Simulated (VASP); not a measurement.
# TaO2 (P4_2/mnm) in VASP: notebook, part 2 of 2

VASP 6.6.1. The steps go on from the part before.

## 3. Single point, PBEsol

This run uses another cell than the first one, of 11.64 Å³/atom.

INCAR

```
PREC = Accurate
ENCUT = 520
EDIFF = 1E-6
ISMEAR = 0
SIGMA = 0.1
LREAL = F
LASPH = T
NELM = 100
ALGO = Normal
ISIF = 2
LWAVE = F
LCHARG = F
GGA = PS
NBANDS = 32
```

KPOINTS

```
regular mesh
0
Gamma
  6 6 8
```

POSCAR

```
TaO2
1.0
    4.9564162895      0.0000000000      0.0000000000
    0.0000000000      4.9564162895      0.0000000000
    0.0000000000      0.0000000000      2.8420028669
Ta O
2 4
Direct
    0.0000000000      0.0000000000      0.5000000000
    0.5000000000      0.5000000000      0.0000000000
    0.7139611183      0.2860388817      0.5000000000
    0.2860388817      0.7139611183      0.5000000000
    0.2139611183      0.2139611183      0.0000000000
    0.7860388817      0.7860388817      0.0000000000
```

Potentials or basis: VASP PAW PBE potentials, release 64 (Ta_pv, O).

Launch:

```
cat potpaw_PBE.64/Ta_pv/POTCAR potpaw_PBE.64/O/POTCAR > POTCAR
mpirun -np 1 vasp_std > vasp.out
```

OUTCAR:

```text
PREC = Accurate
   ENCUT = 520
   EDIFF = 1E-6
   ISMEAR = 0
   LREAL = F
   LASPH = T
   NELM = 100
   ISIF = 2
   GGA = PS

 ion  position               nearest neighbor table
   1  0.000  0.000  0.500-   3 2.00   4 2.00   5 2.07   6 2.07   5 2.07   6 2.07
   2  0.500  0.500  0.000-   5 2.00   6 2.00   3 2.07   4 2.07   3 2.07   4 2.07
   3  0.714  0.286  0.500-   1 2.00   2 2.07   2 2.07
   4  0.286  0.714  0.500-   1 2.00   2 2.07   2 2.07
   5  0.214  0.214  0.000-   2 2.00   1 2.07   1 2.07
   6  0.786  0.786  0.000-   2 2.00   1 2.07   1 2.07

  LATTYP: Found a simple tetragonal cell.
 ALAT       =     4.9564162895
 C/A-ratio  =     0.5733987423

  Lattice vectors:

 A1 = (   4.9564162895,   0.0000000000,   0.0000000000)
 A2 = (   0.0000000000,   4.9564162895,   0.0000000000)
 A3 = (   0.0000000000,   0.0000000000,   2.8420028669)

Analysis of symmetry for initial positions (statically):
=====================================================================
 Subroutine PRICEL returns:
 Original cell was already a primitive cell.

 Routine SETGRP: Setting up the symmetry group for a
 simple tetragonal supercell.

 Subroutine GETGRP returns: Found 16 space group operations
 (whereof  8 operations were pure point group operations)
 out of a pool of 16 trial point group operations.

The static configuration has the point symmetry D_2h.
 The point group associated with its full space group is D_4h.

Analysis of symmetry for dynamics (positions and initial velocities):
=====================================================================
 Subroutine PRICEL returns:
 Original cell was already a primitive cell.

 Routine SETGRP: Setting up the symmetry group for a
 simple tetragonal supercell.

 Subroutine GETGRP returns: Found 16 space group operations
 (whereof  8 operations were pure point group operations)
 out of a pool of 16 trial point group operations.

The dynamic configuration has the point symmetry D_2h.
 The point group associated with its full space group is D_4h.

 Subroutine INISYM returns: Found 16 space group operations
 (whereof  8 operations are pure point group operations),
 and found     1 'primitive' translations

----------------------------------------------------------------------------------------

                                     Primitive cell

  volume of cell :      69.8168

  direct lattice vectors                    reciprocal lattice vectors
     4.956416289  0.000000000  0.000000000     0.201758678  0.000000000  0.000000000
     0.000000000  4.956416289  0.000000000     0.000000000  0.201758678  0.000000000
     0.000000000  0.000000000  2.842002867     0.000000000  0.000000000  0.351864529

  length of vectors
     4.956416289  4.956416289  2.842002867     0.201758678  0.201758678  0.351864529

  position of ions in fractional coordinates (direct lattice)
     0.000000000  0.000000000  0.500000000
     0.500000000  0.500000000  0.000000000
     0.713961118  0.286038882  0.500000000
     0.286038882  0.713961118  0.500000000
     0.213961118  0.213961118  0.000000000
     0.786038882  0.786038882  0.000000000

  ion indices of the primitive-cell ions
   primitive index   ion index
                 1           1
                 2           2
                 3           3
[... 33 lines left out ...]
  0.166667  0.000000  0.000000      4.000000
  0.333333  0.000000  0.000000      4.000000
  0.500000  0.000000  0.000000      2.000000
  0.166667  0.166667  0.000000      4.000000
  0.333333  0.166667  0.000000      8.000000
[... 16 lines left out ...]
  0.333333  0.000000  0.250000      8.000000
  0.500000  0.000000  0.250000      4.000000
 [... further k-points ...]
   k-points           NKPTS =     50   k-points in BZ     NKDIM =     50   number of bands    NBANDS=     32
   number of dos      NEDOS =    301   number of ions     NIONS =      6
   total plane-waves  NPLWV =  38400
   dimension x,y,z NGX =    40 NGY =   40 NGZ =   24
   dimension x,y,z NGXF=    80 NGYF=   80 NGZF=   48
   ions per type =               2   4
   NGX,Y,Z   is equivalent  to a cutoff of  13.42, 13.42, 14.04 a.u.
   NGXF,Y,Z  is equivalent  to a cutoff of  26.83, 26.83, 28.08 a.u.
 SYSTEM =  unknown system
   PREC   = accura    normal or accurate (medium, high low for compatibility)
   ISTART =      0    job   : 0-new  1-cont  2-samecut
   ICHARG =      2    charge: 1-file 2-atom 10-const
   ISPIN  =      1    spin polarized calculation?
   LNONCOLLINEAR =      F non collinear calculations
   LSORBIT =      F    spin-orbit coupling
   LASPH  =      T    aspherical Exc in radial PAW
   ENCUT  =  520.0 eV  38.22 Ry    6.18 a.u.   9.22  9.22  5.28*2*pi/ulx,y,z
   NELM   =    100;   NELMIN=  2; NELMDL= -5     # of ELM steps
   EDIFF  = 0.1E-05   stopping-criterion for ELM
   LREAL  =      F    real-space projection
   EDIFFG = 0.1E-04   stopping-criterion for IOM
   NSW    =      0    number of steps for IOM
   IBRION =     -1    ionic relax: 0-MD 1-quasi-New 2-CG
   NFREE  =      0    steps in history (QN), initial steepest desc. (CG)
   ISIF   =      2    stress and relaxation
   ISYM   =      2    0-nonsym 1-usesym 2-fastsym
   POTIM  = 0.5000    time-step for ionic-motion
   TEBEG  =    0.0;   TEEND  =   0.0 temperature during run
   PSTRESS=    0.0 pullay stress
   NELECT =      46.0000    total number of electrons
   NUPDOWN=      -1.0000    fix difference up-down
   EMIN   =  10.00;   EMAX   =-10.00  energy-range for DOS
   EFERMI =   0.00;   METHOD = LEGACY
   ISMEAR =     0;   SIGMA  =   0.10  broadening in eV -4-tet -1-fermi 0-gaus
   EFERMI_NEDOS =   21; number of points for ismear=-14 and -15
   IALGO  =     38    algorithm
   IMIX   =      4    mixing-type and parameters
     AMIX     =   0.40;   BMIX     =  1.00
     AMIX_MAG =   1.60;   BMIX_MAG =  1.00
  volume/ion in A,a.u.               =      11.64        78.52
  Fermi-wavevector in a.u.,A,eV,Ry     =   1.424538  2.691987 27.610425  2.029309
  Thomas-Fermi vector in A             =   2.545018
   LORBIT       =      0    0 simple, 1 ext, 2 COOP (PROOUT), +10 PAW based schemes
   GGA     = PS    functional components
   LHFCALC =     F    Hartree Fock is set to
   AEXX    =    0.0000 exact exchange contribution
   IVDW    =     0    specifies the selected vdW correction
   LEPSILON=     F    determine dielectric tensor
   LRPA    =     F    only Hartree local field effects (RPA)
 non-spin polarized calculation
 Gauss-broadening in eV      SIGMA  =   0.10
  energy-cutoff  :      520.00
  volume of cell :       69.82
 maximum number of plane-waves:      1906
 NGX is ok and might be reduce to    40
   NGX = 19   NGY = 19   NGZ = 11

 number of electron      45.9999991 magnetization

 Free energy of the ion-electron system (eV)
  ---------------------------------------------------
  ext. energy  EPLUGINS =         0.00000000
  ---------------------------------------------------
  free energy    TOTEN  =       -61.80114677 eV

  energy without entropy =      -61.79476467  energy(sigma->0) =      -61.79795572

 E-fermi :   5.5521     XC(G=0): -11.7302

 val. band max:        5.5315666341   @ k =   0.5000   0.1667   0.3750
 cond. band min:       5.6593290471   @ k =   0.3333   0.1667   0.5000
 fundamental gap:      0.1277624130
 Fermi energy:         5.5520988924

 k-point     1 :       0.0000    0.0000    0.0000
  band No.  band energies     occupation
      1     -30.8500      2.00000
      2     -30.8500      2.00000
      3     -30.5336      2.00000
      4     -30.5336      2.00000
      5     -30.1570      2.00000
      6     -30.1271      2.00000
[... 829 lines left out ...]
     31      11.9996      0.00000
     32      11.9996      0.00000

 [... further k-points ...]

------------------------ aborting loop because EDIFF is reached ----------------------------------------

  FORCE on cell =-STRESS in cart. coord.  units (eV):
  Direction    XX          YY          ZZ          XY          YZ          ZX
  --------------------------------------------------------------------------------------
  -------------------------------------------------------------------------------------
  Total        0.3271469      0.3271469      0.3854868     -0.0000000      0.0000000      0.0000000
  in kB        7.5074641      7.5074641      8.8462673     -0.0000000      0.0000000      0.0000000
  external PRESSURE =       7.9537318 kB  Pullay stress =       0.0000000 kB

 VOLUME and BASIS-vectors are now :
 -----------------------------------------------------------------------------
  energy-cutoff  :      520.00
  volume of cell :       69.82
      direct lattice vectors                 reciprocal lattice vectors
     4.956416289  0.000000000  0.000000000     0.201758678  0.000000000  0.000000000
     0.000000000  4.956416289  0.000000000     0.000000000  0.201758678  0.000000000
     0.000000000  0.000000000  2.842002867     0.000000000  0.000000000  0.351864529

 POSITION                                       TOTAL-FORCE (eV/Angst)
 -----------------------------------------------------------------------------------
      0.00000      0.00000      1.42100        -0.000000     -0.000000      0.000000
      2.47821      2.47821      0.00000        -0.000000     -0.000000      0.000000
      3.53869      1.41773      1.42100         0.004709     -0.004709      0.000000
      1.41773      3.53869      1.42100        -0.004709      0.004709      0.000000
      1.06048      1.06048      0.00000         0.004709      0.004709      0.000000
      3.89594      3.89594      0.00000        -0.004709     -0.004709      0.000000
 -----------------------------------------------------------------------------------
    total drift:                                0.000000     -0.000000      0.000000

  FREE ENERGIE OF THE ION-ELECTRON SYSTEM (eV)
  ---------------------------------------------------
  free  energy   TOTEN  =       -61.8011467748 eV

  energy  without entropy=      -61.7947646650  energy(sigma->0) =      -61.79795572
```

OSZICAR:

```text
N       E                     dE             d eps       ncg     rms          rms(c)
DAV:   1     0.400007246961E+03    0.40001E+03   -0.25821E+04  3200   0.147E+03
DAV:   2    -0.445763823565E+02   -0.44458E+03   -0.42788E+03  3840   0.420E+02
DAV:   3    -0.703938067727E+02   -0.25817E+02   -0.25536E+02  4008   0.101E+02
DAV:   4    -0.707188277003E+02   -0.32502E+00   -0.32454E+00  3800   0.121E+01
DAV:   5    -0.707239924352E+02   -0.51647E-02   -0.51629E-02  4072   0.131E+00    0.404E+01
DAV:   6    -0.621337115346E+02    0.85903E+01   -0.39871E+01  3736   0.400E+01    0.167E+01
DAV:   7    -0.618938366698E+02    0.23987E+00   -0.21018E+00  3664   0.906E+00    0.113E+01
DAV:   8    -0.618122882125E+02    0.81548E-01   -0.33951E-01  3944   0.469E+00    0.250E+00
DAV:   9    -0.618016974891E+02    0.10591E-01   -0.25388E-02  3736   0.121E+00    0.215E-01
DAV:  10    -0.618011558474E+02    0.54164E-03   -0.55566E-03  3984   0.509E-01    0.649E-02
DAV:  11    -0.618011313342E+02    0.24513E-04   -0.27545E-04  3744   0.109E-01    0.167E-02
DAV:  12    -0.618011463790E+02   -0.15045E-04   -0.18581E-05  3960   0.259E-02    0.879E-03
DAV:  13    -0.618011467748E+02   -0.39579E-06   -0.16322E-06  3272   0.999E-03
   1 F= -.61801147E+02 E0= -.61797956E+02  d E =-.638211E-02
```

stdout:

```text
POSCAR found type information on POSCAR TaO
 POSCAR found :  2 types and       6 ions
 scaLAPACK will be used
 -----------------------------------------------------------------------------
|                                                                             |
|                                                                             |
|     You enforced a specific xc type in the INCAR file but a different       |
|     I HOPE YOU KNOW WHAT YOU ARE DOING!                                     |
|                                                                             |
 -----------------------------------------------------------------------------

 LDA part: xc-table for (Slater+PW92), standard interpolation
 POSCAR, INCAR and KPOINTS ok, starting setup
 FFT: planning ... GRIDC
 FFT: planning ... GRID_SOFT
 FFT: planning ... GRID
 WAVECAR not read
 entering main loop
```

It took 91 s on 1 thread of Intel Xeon 8259CL, shared host; peak memory 0.24 GiB.

Results:

- Free energy: -61.8011 eV
- Pressure: 0.8 GPa
- Largest force: 0.007 eV/Å
- Band gap on the k mesh: zero (bands 23 and 24 overlap by 2.80 eV)

Forces in eV/Å, atoms in the order of the input:
```
Ta   0.000  0.000  0.000
Ta   0.000  0.000  0.000
O    0.005 -0.005  0.000
O   -0.005  0.005  0.000
O    0.005  0.005  0.000
O   -0.005 -0.005  0.000
```

Caveat: the PAW data sets were made with another functional, which shifts forces and pressure a little; spin-orbit coupling is left out, which moves the levels of the heavy elements.

## 4. Relaxation of cell and atoms, PBEsol

INCAR

```
  PREC = Accurate
  ENCUT = 600
  EDIFF = 1E-7
  ISMEAR = 0
  SIGMA = 0.1
  LREAL = False
  LASPH = True
  NELM = 60
  ALGO = Normal
  ISIF = 3
  LWAVE = False
  LCHARG = False
  GGA = PS
  IBRION = 2
  NSW = 80
  EDIFFG = -0.01
```

KPOINTS

```
regular mesh
0
Gamma
  4 4 4
```

POSCAR

```
TaO2
1.0
    5.0071460000      0.0000000000      0.0000000000
    0.0000000000      5.0071460000      0.0000000000
    0.0000000000      0.0000000000      2.8761010000
Ta O
2 4
Direct
    0.0000000000      0.0000000000      0.5000000000
    0.5000000000      0.5000000000      0.0000000000
    0.7147240000      0.2852760000      0.5000000000
    0.2852760000      0.7147240000      0.5000000000
    0.2147240000      0.2147240000      0.0000000000
    0.7852760000      0.7852760000      0.0000000000
```

Launch:

```
cat potpaw_PBE.64/Ta_pv/POTCAR potpaw_PBE.64/O/POTCAR > POTCAR
mpirun -np 1 vasp_std > vasp.out
```

Wall time 3.6 min (1 thread of Intel Xeon 8259CL, shared host); peak memory 0.22 GiB.

The run converged. Its results:

```
Free energy                           : -61.7224 eV
Relaxed volume                        : 11.69 Å³/atom
Relaxed cell                          : a = 4.906 Å, b = 4.906 Å, c = 2.914 Å, α = 90.00°, β = 90.00°, γ = 90.00°
Space group after relaxing (to 0.1 Å) : P4_2/mnm (No. 136)
Energy gained by relaxing             : 24.4 meV/atom
Ionic steps                           : 9
Pressure after relaxing               : 0.0 GPa
Largest force after relaxing          : 0.010 eV/Å
Band gap on the k mesh                : zero (bands 23 and 24 overlap by 2.56 eV)
```

Forces on the atoms (eV/Å):
```
Ta   0.000  0.000  0.000
Ta   0.000  0.000  0.000
O   -0.007  0.007  0.000
O    0.007 -0.007  0.000
O   -0.007 -0.007  0.000
O    0.007  0.007  0.000
```

Step by step:
| step | energy change (eV) | largest force (eV/Å) | pressure (GPa) | volume (Å³) |
| --- | --- | --- | --- | --- |
| 1 | 0.0000 | 0.8163 | -8.16 | 72.11 |
| 2 | 0.1162 | 0.3573 | 19.80 | 65.90 |
| 3 | -0.0991 | 0.4499 | 1.87 | 69.48 |
| 4 | -0.1383 | 0.0278 | 0.48 | 69.99 |
| 5 | -0.1413 | 0.1297 | 0.03 | 70.19 |
| 6 | -0.1461 | 0.0494 | -0.70 | 70.31 |
| 7 | -0.1464 | 0.0157 | -0.57 | 70.28 |
| 8 | -0.1460 | 0.0009 | 0.89 | 69.91 |
| 9 | -0.1466 | 0.0097 | 0.02 | 70.13 |

Final structure:
```
CELL_PARAMETERS angstrom
4.90604 0.00000 0.00000
0.00000 4.90604 0.00000
0.00000 0.00000 2.91383
ATOMIC_POSITIONS crystal
Ta 0.00000 0.00000 0.50000
Ta 0.50000 0.50000 0.00000
O 0.70800 0.29200 0.50000
O 0.29200 0.70800 0.50000
O 0.20800 0.20800 0.00000
O 0.79200 0.79200 0.00000
```

Levels at points of the mesh, in eV from the Fermi level:
```tsv
k point	band 21	band 22	band 23	band 24	band 25	band 26
(0.00, 0.00, 0.00)	-4.26	-3.67	-1.72	-1.32	0.28	1.19
(0.50, 0.00, 0.00)	-4.38	-4.38	-0.74	-0.74	1.95	2.01
(0.50, 0.50, 0.00)	-4.62	-4.62	-1.56	-1.56	1.25	1.25
(0.00, 0.00, 0.50)	-4.89	-4.89	1.00	1.00	1.16	1.16
(0.50, 0.00, 0.50)	-4.73	-4.73	-0.78	-0.78	1.93	1.93
(0.50, 0.50, 0.50)	-4.31	-4.31	0.54	0.54	0.65	0.65
```

Caveat: the k points lie up to 0.54 Å⁻¹ apart in the final cell, too coarse for converged energies and pressures of a metal; the PAW data sets were made with another functional, which shifts forces and pressure a little; spin-orbit coupling is left out, which moves the levels of the heavy elements.

## 5. The runs side by side

```csv
task,cell,k mesh,cutoff (eV),gap on the mesh (eV),pressure (GPa),relaxed volume (Å³/atom),largest force (eV/Å)
relaxation of cell and atoms,"relaxed from a = 5.007, b = 5.007, c = 2.876 Å, 6 atoms",2 × 2 × 4,600,none,0.0,11.67,-
single point,"a = 4.956, b = 4.956, c = 2.842 Å, 6 atoms",6 × 6 × 8,520,none,0.8,-,0.01
relaxation of cell and atoms,"relaxed from a = 5.007, b = 5.007, c = 2.876 Å, 6 atoms",4 × 4 × 4,600,none,0.0,11.69,0.01
```

Alike in all rows: level PBEsol; potentials or basis VASP PAW PBE potentials, release 64 (Ta_pv, O); no spin polarisation; smearing gaussian 0.1 eV.

Caveats: some runs use coarse meshes; the PAW data sets were made with another functional, which shifts forces and pressure a little; spin-orbit coupling is left out, which moves the levels of the heavy elements.

Absolute energies hang on the potentials; compare differences alone.
